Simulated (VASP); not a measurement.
# LuP (Fm-3m) in VASP: a series of runs, part 2 of 2

VASP 6.6.1. Earlier steps stand in the parts before.

## (3) Single point, r2SCAN

This run uses another cell than the first one, of 19.94 Å³/atom.

The input, POSCAR:

```
LuP
1.0
    0.0000000000      2.7118580878      2.7118580878
    2.7118580878      0.0000000000      2.7118580878
    2.7118580878      2.7118580878      0.0000000000
Lu P
1 1
Direct
    0.0000000000      0.0000000000      0.0000000000
    0.5000000000      0.5000000000      0.5000000000
```

The input, INCAR.step1:

```
SYSTEM = LuP
PREC     = Accurate       ! precision mode
ENCUT    = 520            ! plane-wave cutoff, eV
ISMEAR   = 1              ! smearing method
SIGMA    = 0.1            ! smearing width, eV
LREAL    = .FALSE.        ! projectors in reciprocal space
LASPH    = .TRUE.         ! aspherical terms in the spheres
NELM     = 100            ! most SCF steps
NBANDS   = 22             ! bands
GGA      = PE             ! functional
ALGO     = Normal         ! electronic algorithm
EDIFF    = 1E-4           ! SCF threshold, eV
LWAVE    = .TRUE.         ! write WAVECAR
LCHARG   = .FALSE.        ! write CHGCAR
```

The input, INCAR.step2:

```
SYSTEM = LuP
PREC     = Accurate       ! precision mode
ENCUT    = 520            ! plane-wave cutoff, eV
EDIFF    = 1E-6           ! SCF threshold, eV
ISMEAR   = 1              ! smearing method
SIGMA    = 0.1            ! smearing width, eV
LREAL    = .FALSE.        ! projectors in reciprocal space
LASPH    = .TRUE.         ! aspherical terms in the spheres
NELM     = 100            ! most SCF steps
ALGO     = Normal         ! electronic algorithm
ISIF     = 2              ! what is computed and relaxed
LWAVE    = .FALSE.        ! write WAVECAR
LCHARG   = .TRUE.         ! write CHGCAR
METAGGA  = R2SCAN         ! meta-GGA
LMIXTAU  = .TRUE.       
LELF     = .TRUE.         ! ELF
LVHAR    = .TRUE.       
NBANDS   = 22             ! bands
ISTART   = 1
```

The input, KPOINTS:

```
Automatic mesh
0
G
  7 7 7
  0 0 0
```

Potentials or basis: VASP PAW PBE potentials, release 64 (Lu, P).

Run with:

```sh
> cat potpaw_PBE.64/Lu/POTCAR potpaw_PBE.64/P/POTCAR > POTCAR
> cp INCAR.step1 INCAR
> mpirun -np 1 vasp_std > vasp.out
> cp INCAR.step2 INCAR
> mpirun -np 1 vasp_std > vasp.out
```

OUTCAR:

```text
SYSTEM = LuP
   PREC = Accurate
   ENCUT = 520
   EDIFF = 1E-6
   ISMEAR = 1
   LREAL = .FALSE.
   LASPH = .TRUE.
   NELM = 100
   ISIF = 2
   METAGGA = R2SCAN
   ISTART = 1

 ion  position               nearest neighbor table
   1  0.000  0.000  0.000-   2 2.71   2 2.71   2 2.71   2 2.71   2 2.71   2 2.71
   2  0.500  0.500  0.500-   1 2.71   1 2.71   1 2.71   1 2.71   1 2.71   1 2.71

  LATTYP: Found a face centered cubic cell.
 ALAT       =     5.4237161756

  Lattice vectors:

 A1 = (   0.0000000000,   2.7118580878,   2.7118580878)
 A2 = (   2.7118580878,   0.0000000000,   2.7118580878)
 A3 = (   2.7118580878,   2.7118580878,   0.0000000000)

Analysis of symmetry for initial positions (statically):
=====================================================================
 Subroutine PRICEL returns:
 Original cell was already a primitive cell.

 Routine SETGRP: Setting up the symmetry group for a
 face centered cubic supercell.

 Subroutine GETGRP returns: Found 48 space group operations
 (whereof 48 operations were pure point group operations)
 out of a pool of 48 trial point group operations.

The static configuration has the point symmetry O_h .

Analysis of symmetry for dynamics (positions and initial velocities):
=====================================================================
 Subroutine PRICEL returns:
 Original cell was already a primitive cell.

 Routine SETGRP: Setting up the symmetry group for a
 face centered cubic supercell.

 Subroutine GETGRP returns: Found 48 space group operations
 (whereof 48 operations were pure point group operations)
 out of a pool of 48 trial point group operations.

The dynamic configuration has the point symmetry O_h .

 Subroutine INISYM returns: Found 48 space group operations
 (whereof 48 operations are pure point group operations),
 and found     1 'primitive' translations

----------------------------------------------------------------------------------------

[... 103 lines left out ...]
   EFERMI_NEDOS =   21; number of points for ismear=-14 and -15
   IALGO  =     38    algorithm
   IMIX   =      4    mixing-type and parameters
     AMIX     =   0.40;   BMIX     =  1.00
     AMIX_MAG =   1.60;   BMIX_MAG =  1.00
  volume/ion in A,a.u.               =      19.94       134.59
  Fermi-wavevector in a.u.,A,eV,Ry     =   1.488807  2.813437 30.157928  2.216545
  Thomas-Fermi vector in A             =   2.601795
   LORBIT       =      0    0 simple, 1 ext, 2 COOP (PROOUT), +10 PAW based schemes
   METAGGA = R2SCAN    functional components
   LHFCALC =     F    Hartree Fock is set to
   AEXX    =    0.0000 exact exchange contribution
   IVDW    =     0    specifies the selected vdW correction
   LEPSILON=     F    determine dielectric tensor
   LRPA    =     F    only Hartree local field effects (RPA)
 non-spin polarized calculation
 Methfessel and Paxton  Order N= 1 SIGMA  =   0.10
  energy-cutoff  :      520.00
  volume of cell :       39.89
 maximum number of plane-waves:      1086
 NGX is ok and might be reduce to    30
   NGX = 15   NGY = 15   NGZ = 15

 number of electron      30.0000005 magnetization

 Free energy of the ion-electron system (eV)
  ---------------------------------------------------
  ext. energy  EPLUGINS =         0.00000000
  ---------------------------------------------------
  free energy    TOTEN  =       -50.58005545 eV

  energy without entropy =      -50.57934412  energy(sigma->0) =      -50.57981834

 E-fermi :   4.2635     XC(G=0): -11.9653

 val. band max:        4.2324016905   @ k =   0.1429   0.1429   0.0000
 cond. band min:       4.6389256722   @ k =   0.2857   0.2857   0.0000
 fundamental gap:      0.4065239817
 Fermi energy:         4.2634661931

 k-point     1 :       0.0000    0.0000    0.0000
  band No.  band energies     occupation
      1     -52.7700      2.00000
      2     -22.7435      2.00000
      3     -22.7435      2.00000
      4     -22.7435      2.00000
      5      -7.4022      2.00000
      6      -0.1508      2.00000
[... 489 lines left out ...]
     21      14.3568      0.00000
     22      15.4300      0.00000

------------------------ aborting loop because EDIFF is reached ----------------------------------------

  FORCE on cell =-STRESS in cart. coord.  units (eV):
  Direction    XX          YY          ZZ          XY          YZ          ZX
  --------------------------------------------------------------------------------------
  -------------------------------------------------------------------------------------
  Total        1.5103007      1.5103007      1.5103007      0.0000000      0.0000000      0.0000000
  in kB       60.6656907     60.6656907     60.6656907      0.0000000      0.0000000      0.0000000
  external PRESSURE =      60.6656907 kB  Pullay stress =       0.0000000 kB

 VOLUME and BASIS-vectors are now :
 -----------------------------------------------------------------------------
  energy-cutoff  :      520.00
  volume of cell :       39.89
      direct lattice vectors                 reciprocal lattice vectors
     0.000000000  2.711858088  2.711858088    -0.184375430  0.184375430  0.184375430
     2.711858088  0.000000000  2.711858088     0.184375430 -0.184375430  0.184375430
     2.711858088  2.711858088  0.000000000     0.184375430  0.184375430 -0.184375430

 POSITION                                       TOTAL-FORCE (eV/Angst)
 -----------------------------------------------------------------------------------
      0.00000      0.00000      0.00000         0.000000     -0.000000     -0.000000
      2.71186      2.71186      2.71186         0.000000      0.000000      0.000000
 -----------------------------------------------------------------------------------
    total drift:                               -0.000000      0.000000      0.000000

  FREE ENERGIE OF THE ION-ELECTRON SYSTEM (eV)
  ---------------------------------------------------
  free  energy   TOTEN  =       -50.5800554493 eV

  energy  without entropy=      -50.5793441193  energy(sigma->0) =      -50.57981834
```

It took 3.1 min on 1 thread of AMD EPYC 7R13, shared host; peak memory 0.16 GiB.

Results:

```
Free energy            : -50.5801 eV
Pressure               : 6.1 GPa
Band gap on the k mesh : zero (bands 15 and 16 overlap by 1.06 eV)
```

Caveat: the cell stands under pressure; the PAW data sets were made with another functional, which shifts forces and pressure a little; spin-orbit coupling is left out, which moves the levels of the heavy elements.

## (4) Single point, r2SCAN

This run uses another cell than the first one, of 20.51 Å³/atom.

The input, POSCAR:

```
LuP
1.0
    0.0000000000      2.7370861234      2.7370861234
    2.7370861234      0.0000000000      2.7370861234
    2.7370861234      2.7370861234      0.0000000000
Lu P
1 1
Direct
    0.0000000000      0.0000000000      0.0000000000
    0.5000000000      0.5000000000      0.5000000000
```

The input, INCAR.step1:

```
ALGO = Normal ; EDIFF = 1E-4
ENCUT = 520 ; GGA = PE
ISMEAR = 1 ; LASPH = T
LCHARG = F ; LREAL = F
LWAVE = T ; NBANDS = 22
NELM = 80 ; PREC = Accurate
SIGMA = 0.1
```

The input, INCAR.step2:

```
ALGO = Normal ; EDIFF = 1E-6
ENCUT = 520 ; ISIF = 2
ISMEAR = 1 ; ISTART = 1
LASPH = T ; LCHARG = F
LMIXTAU = T ; LREAL = F
LWAVE = F ; METAGGA = R2SCAN
NBANDS = 22 ; NELM = 80
PREC = Accurate ; SIGMA = 0.1
```

The input, KPOINTS:

```
k-points
0
Gamma
  7 7 7
```

Run with:

```sh
> cat potpaw_PBE.64/Lu/POTCAR potpaw_PBE.64/P/POTCAR > POTCAR
> cp INCAR.step1 INCAR
> mpirun -np 1 vasp_std > vasp.out
> cp INCAR.step2 INCAR
> mpirun -np 1 vasp_std > vasp.out
```

It took 2.6 min on 1 thread of AMD EPYC 7R13, shared host; peak memory 0.16 GiB.

It converged, with:

```yaml
Free_energy: -50.6134 eV
Pressure: 3.0 GPa
Band_gap_on_the_k_mesh: zero (bands 15 and 16 overlap by 0.91 eV)
```

Levels at points of the mesh, in eV from the Fermi level:
| k point | band 11 | band 12 | band 13 | band 14 | band 15 | band 16 | band 17 | band 18 | band 19 | band 20 |
| --- | --- | --- | --- | --- | --- | --- | --- | --- | --- | --- |
| (0.00, 0.00, 0.00) | -4.33 | -4.33 | 0.76 | 0.76 | 0.76 | 2.05 | 2.05 | 2.05 | 2.85 | 2.85 |

Caveat: the PAW data sets were made with another functional, which shifts forces and pressure a little; spin-orbit coupling is left out, which moves the levels of the heavy elements.

## (5) Overview

```tsv
cell	gap on the mesh (eV)	pressure (GPa)
a = 3.799 Å, angles 60.0°, 2 atoms	none	9.6
a = 3.835 Å, angles 60.0°, 2 atoms	none	6.1
a = 3.871 Å, angles 60.0°, 2 atoms	none	3.0
```

Alike in all rows: task single point; level r2SCAN; potentials or basis VASP PAW PBE potentials, release 64 (Lu, P); no spin polarisation; k mesh 7 × 7 × 7; cutoff (eV) 520; smearing methfessel-paxton 0.1 eV.

Caveats: the PAW data sets were made with another functional, which shifts forces and pressure a little; spin-orbit coupling is left out, which moves the levels of the heavy elements; the cell stands under pressure (at least some runs).

Absolute energies hang on the potentials; compare differences alone.
